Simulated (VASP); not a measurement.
The cell holds one Rh (fcc) (100) slab, with vacuum along c, ions free to move until forces fall under 0.03 eV/Å, no reconstruction beyond this cell, dipole correction on.

Consider the following.

```
Rh
1.0
    2.70805     0.00000     0.00000
    0.00000     2.70805     0.00000
    0.00000     0.00000    26.60678
Rh
6
Direct
  0.00000   0.50000   0.32295
  0.50000   0.00000   0.39170
  0.00000   0.50000   0.46367
  0.50000   0.00000   0.53633
  0.00000   0.50000   0.60830
  0.50000   0.00000   0.67705
```

Calculation: PBE GGA, VASP's PBE PAW potentials (set 64) (plane waves; VASP). Settings: 400 eV cut-off, 10×10×1 Γ-centred mesh, first-order Methfessel-Paxton smearing of 0.10 eV, potentials Rh_pv.

Slab and bulk use different k-meshes, so the surface energy is good to a few per cent at best.

| Item | Value |
|---|---|
| surface energy | 2.32 J/m^2 |
| work function | 5.09 eV |
| band gap (on the k-mesh) | none (metal, semimetal or under 0.01 eV) |

Measured: work function 5.30 eV (computed value off by -0.21 eV), as given by Abhirup Patra et al., Proceedings of the National Academy of Sciences (2017), arXiv:1702.08515.

The cell is a thin slab with vacuum, built from Rh (fcc): (100) face.
